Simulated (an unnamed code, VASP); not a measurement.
**AlP in two plane-wave programs**

Wanted: the spread between two codes on one cell, functional and k mesh. The cell is taken from a series of runs on this material, whose earlier steps may have relaxed, scaled, displaced or heated it; both programs get it as it stands.

Calculated with the unnamed code; plane waves, with VASP 6.6.1 beside it; PBE.

## (1) Set-up

It takes space group R3m (No. 160, trigonal). Conventional cell: a = 3.816 Å, b = 3.816 Å, c = 9.641 Å, α = 90.00°, β = 90.00°, γ = 120.00°. Nearest to Al lie 4 P at 2.36 to 2.38 Å. P has 4 Al at 2.36 to 2.38 Å nearest. Farther neighbours are not listed.

## (2) the unnamed code: zone-centre phonons, PBE, pair 1

The unnamed code runs on its PAW soft_1 files.

Second derivatives magnify differences that forces hide, and they need a tight electronic threshold.

File input.yaml:

```yaml
crystal:
  lattice:
    - [0.0564666325, 2.7549735992, 2.7549735992]
    - [2.7549735992, 0.0564666325, 2.7549735992]
    - [2.7549735992, 2.7549735992, 0.0564666325]
  atoms:
    - { symbol: Al, position: [-0.0015361292, -0.0015361292, -0.0015361292] }
    - { symbol: P, position: [0.7515361292, 0.7515361292, 0.7515361292] }
kpoints:
  mp_grid: { grid: [12, 12, 12] }
hamiltonian:
  xc: pbe
  pseudopotentials: { kind: paw, paw: { folder: soft_1 } }
scf:
  occupations: { method: fixed }
output:
  eigenvalues: true
phonons:
  method: dfpt
  dielectric: true
  rigid_motions: translations
```

Run with:

```
$ dft run input.yaml --threads 4 --pin off --max-ram 10240MiB --backend cpu --events-out ev --progress --plain --runs-dir out
```

Numbers of over 12 decimals in the logs are rounded to 6 here.

What it wrote:

```text
Engine: dft, aarch64-unknown-linux-gnu
Pseudopotentials: kind: paw
Pseudopotential: Al, paw, valence charge 3, recommended cutoff 420 eV (normal), soft_1/Al.paw
Pseudopotential: P, paw, valence charge 5, recommended cutoff 420 eV (normal), soft_1/P.paw
Functional definition: PBE
  parameter kappa = 0.804
  parameter beta = 0.066725
  exchange = pbe_x(kappa = kappa, mu = beta*pi^2/3)
  correlation = pbe_c(beta = beta)
Crystal: 2 atoms, lattice volume = 40.534 Å³
Basis set: ecut = 420 eV, 779 PW (Γ), exchange–correlation on 54×54×54 points (8 copies of the dense FFT grid, shifted against one another)
Bands: 8, of which v1, the nominal top of the filled ones, is band 4 counted from 1 (3 counted from 0)
Symmetry: 6 space group operations
k-points: 476 of 1728 (irreducible under 2 space group operations, time reversal used)
Non-local potential: Al, projectors of the file, l = 0: 2, l = 1: 2, l = 2: 1
Non-local potential: P, projectors of the file, l = 0: 2, l = 1: 2, l = 2: 1
PAW form: soft (Blöchl's): semilocal exchange-correlation on the pseudo side does not see the compensation charge
PAW one-centre angular grid: Al, 110 points (default); XC on 64 Gauss nodes
PAW one-centre angular grid: P, 110 points (default); XC on 64 Gauss nodes
Initial density: superposition of atomic densities (chi_scale 0.1, normalization cell, long waves kept (reshape's long-wave potential 0.00 eV rms))
Initial wavefunctions: pseudopotential atomic-orbital guess
Functional: x = pbe(κ = 0.804, μ = 0.219515), c = pbe(β = 0.066725)
SCF iter   1: F=—  HF=-1294.707474 eV  |F-HF|=—  |Δ(HF+E_count)|=         —  Δρ=4.50e-2  dr2=1.07e0  ethr=3.10e-3  ⟨swp⟩=5.4  Hψ=28105  notcnv=0  defer=938
preconditioner: auto → none  [insulator: Δε(μ)=2.057 eV  Ē_g=10.236 eV  n_scr=8 (ndim 8)  ℏωp=16.5 eV  f_vac=0.000  ε∞_Penn≈3.6]
SCF iter   2: F=—  HF=-1294.442147 eV  |F-HF|=—  |Δ(HF+E_count)|=   2.65e-1  Δρ=1.89e-2  dr2=1.02e-1  ethr=3.10e-3  ⟨swp⟩=3.3  Hψ=10857  notcnv=0  defer=913
SCF iter   3: F=—  HF=-1294.427229 eV  |F-HF|=—  |Δ(HF+E_count)|=   1.49e-2  Δρ=6.33e-3  dr2=1.30e-2  ethr=1.27e-3  ⟨swp⟩=1.9  Hψ=4403  notcnv=0  defer=927
SCF iter   4: F=—  HF=-1294.425982 eV  |F-HF|=—  |Δ(HF+E_count)|=   1.25e-3  Δρ=5.00e-4  dr2=8.61e-5  ethr=1.62e-4  ⟨swp⟩=3.0  Hψ=5952  notcnv=0  defer=945
SCF iter   5: F=—  HF=-1294.426026 eV  |F-HF|=—  |Δ(HF+E_count)|=   4.46e-5  Δρ=8.79e-5  dr2=2.35e-6  ethr=1.08e-6  ⟨swp⟩=2.1  Hψ=6473  notcnv=0  defer=933
SCF iter   6: F=—  HF=-1294.426028 eV  |F-HF|=—  |Δ(HF+E_count)|=   1.30e-6  Δρ=2.50e-5  dr2=1.68e-7  ethr=2.94e-8  ⟨swp⟩=2.6  Hψ=5797  notcnv=0  defer=604
SCF iter   7: F=—  HF=-1294.426028 eV  |F-HF|=—  |Δ(HF+E_count)|=   2.49e-7  Δρ=3.18e-6  dr2=5.12e-9  ethr=2.10e-9  ⟨swp⟩=2.4  Hψ=5576  notcnv=0  defer=547
SCF iter   8: F=-1294.426028 eV  HF=-1294.426028 eV  |F-HF|=1.30e-11  |Δ(HF+E_count)|=   1.36e-9  Δρ=3.69e-7  dr2=6.10e-11  ethr=1.25e-12  ⟨swp⟩=8.7  Hψ=33926  notcnv=0
SCF 1 converged in 8 iterations: F = -1294.426028 eV  dr2 = 6.10e-11
  greatest PAW one-centre occupation: 0.774 electrons in one spin orbital (limit 2), on the P atom at site 1 (counted from 0), in its partial waves of l = 0
NSCF: frozen V_eff on 5 k-points
DFPT response loops at Γ: preconditioner auto → none (the input reference at scf.mixing.eps_inf says where Resta's filter doesn't serve); β = 0.50; Broyden in place of MSR1
── the response to a field inside a basis, on 12×12×12 k-points: an SCF that follows is theirs, and a resumed run solves both again ──
Bands: 5, of which v1, the nominal top of the filled ones, is band 4 counted from 1 (3 counted from 0)
k-points: 182 of 1728 (time reversal used)
Initial density: handed on by an earlier stage of this run
Initial wavefunctions: pseudopotential atomic-orbital guess (no wavefunctions were taken with the density)
Eigensolver: Dense (182 Hₖ)
SCF iter   1: F=—  HF=-1294.425559 eV  |F-HF|=—  |Δ(HF+E_count)|=         —  Δρ=2.53e-5  dr2=4.31e-8  ethr=1.00e-1
preconditioner: auto → none  [insulator: Δε(μ)=1.560 eV  Ē_g=7.822 eV  n_scr=8 (ndim 8)  ℏωp=16.5 eV  f_vac=0.000  ε∞_Penn≈5.4]
SCF iter   2: F=-1294.425559 eV  HF=-1294.425559 eV  |F-HF|=1.14e-7  |Δ(HF+E_count)|=   3.34e-7  Δρ=1.29e-5  dr2=1.13e-8  ethr=5.38e-10
SCF 1 converged in 2 iterations: F = -1294.425559 eV  dr2 = 1.13e-8
DFPT response loops at Γ: mixed as the last ones told, above
SCF converged after 8 iterations
Free energy (F): -1294.426028 eV
Harris-Foulkes:  -1294.426028 eV  (|F-HF|=1.30e-11)
Internal energy: -1294.426028 eV  (E = F + TS)
E sigma→0 (E₀):  -1294.426028 eV
Fermi energy:    5.164703 eV
--- Per-component energies (eV) ---
  E_band       = 4.998951
  E_kinetic    = 92.342321
  E_local      = -78.060912  (includes V_loc(G=0)·N_el)
  E_nonlocal   = 42.667522
  E_hartree    = 25.009963
  E_xc         = -111.014956
  E_vxc        = -90.676781  (∫ρ·V_xc dr)
  E_paw        = -1027.765618  (= ΣΔE_a)
  E_vpaw       = -11.293070  (= ΣTr[D̂ρ^β])
  E_aug_tail   = -0.000002  (compensation charges beyond the density's cutoff)
  E_ewald      = -237.604347
  E_smearing   = -0.000000  (= −TS)
  E_closure    = -0.000000  (closes the sum)
  Σ components = -1294.426028   (vs F -1294.426028, Δ=0.00e0)
--- Band table (eV; the first three rows and the last of 476) ---
  k-point 0: bands = ["-6.4489", "4.8909", "5.1647", "5.1647", "8.3129", "9.4903", "9.7722", "9.7722"]
  k-point 1: bands = ["-6.3701", "4.4929", "4.8671", "5.0878", "8.5918", "9.6776", "9.9123", "9.9215"]
  k-point 2: bands = ["-6.1392", "3.2637", "4.6874", "4.8998", "8.6069", "9.9065", "10.1985", "10.8845"]
  k-point 475: bands = ["-4.8668", "-0.5476", "4.4633", "4.4633", "8.1730", "10.0532", "10.0532", "13.4955"]
--- Phonons (Γ-DFPT): 2 representative perturbations + reference, on 476 of 1728 k-points (Σ response iterations 6) ---
  k mesh reduced under 2 symmetry operations, with k and −k counted as one. Each operation leaves every solved perturbation unchanged. A smaller set is not considered because the run solves the response to a homogeneous field
  ASR residual: 1.277e-4 → 0.000e0 eV/Å²; symmetrization residual: 8.073e-7 eV/Å²
  ASR residual per site (eV/Å²): 2.68e-5 1.28e-4
  Γ frequencies (cm⁻¹): 0.00 0.00 0.00 437.21 443.52 443.52
  ε∞ (high-frequency dielectric tensor):
        8.098442     0.064047     0.064047
        0.064047     8.098442     0.064047
        0.064047     0.064047     8.098442
  ε⁰ (static dielectric tensor: ions relaxed, cell fixed):
       10.246811     0.138698     0.138698
        0.138698    10.246811     0.138698
        0.138698     0.138698    10.246811
  ε⁰ − ε∞ (ionic part):
        2.148369     0.074651     0.074651
        0.074651     2.148369     0.074651
        0.074651     0.074651     2.148369
  softest optical mode at Γ: 437.21 cm⁻¹; the repairs (sum rule, projections) moved no ω² at Γ by more than (1.14 cm⁻¹)²
  Born effective charges Z* (e; rows j = field, columns β = displacement):
    site 0:
         2.22887    0.02762    0.02762
         0.02762    2.22887    0.02762
         0.02762    0.02762    2.22887
    site 1:
        -2.22887   -0.02762   -0.02762
        -0.02762   -2.22887   -0.02762
        -0.02762   -0.02762   -2.22887
  Z* charge neutrality: 9.135e-4 e pre-enforcement
  solved inside a basis spanned on kpoints, on 12×12×12 k-points, its susceptibility summed on 16×16×16: ε∞ is read to err by 2.4e-2, Z* by 9.7e-3 e (field_mesh: kpoints solves on kpoints); Z* is corrected for what the basis lacks
  optical modes at Γ without the LO–TO term, one row a degenerate level:
      ω (cm⁻¹)  modes    IR ((D/Å)²/amu)
        437.21      1             8.3470
        443.52      2            15.5047
  optical modes at Γ + LO–TO along q̂ = [1.0000, 0.0000, 0.0000]:
      ω (cm⁻¹)  modes    IR ((D/Å)²/amu)
        439.28      1             8.1665
        443.52      1             7.7523
        496.54      1             7.9328
  optical modes at Γ + LO–TO along q̂ = [0.0000, 1.0000, 0.0000]:
      ω (cm⁻¹)  modes    IR ((D/Å)²/amu)
        439.28      1             8.1665
        443.52      1             7.7523
        496.54      1             7.9328
  optical modes at Γ + LO–TO along q̂ = [0.0000, 0.0000, 1.0000]:
      ω (cm⁻¹)  modes    IR ((D/Å)²/amu)
        439.28      1             8.1665
        443.52      1             7.7523
        496.54      1             7.9328
```

The job ended after 25 s (4 threads of Arm Neoverse V1, shared host; peak memory 0.74 GiB).

Reading the cycles: dr2 is the Hartree energy of the density residual (eV), the measure of convergence; HF is the Harris–Foulkes estimate of the energy, which meets the free energy F at convergence.

(Part 1 of 3 ends here.)

[Lines on the potential files, build, host, timing and source positions are cut from VASP's logs without a mark.]

[Logs are printed without paths, hosts, clocks, repeated set-up lines and the standing remarks that a program may print on its own settings, such as how far it seeks lower states.]

[Hosts, paths, dates, database ids (printed as entryN), source tags and the programs' standing remarks are cut or masked in the printed files.]

[VASP runs that did not converge can be left out without a line of their own.]
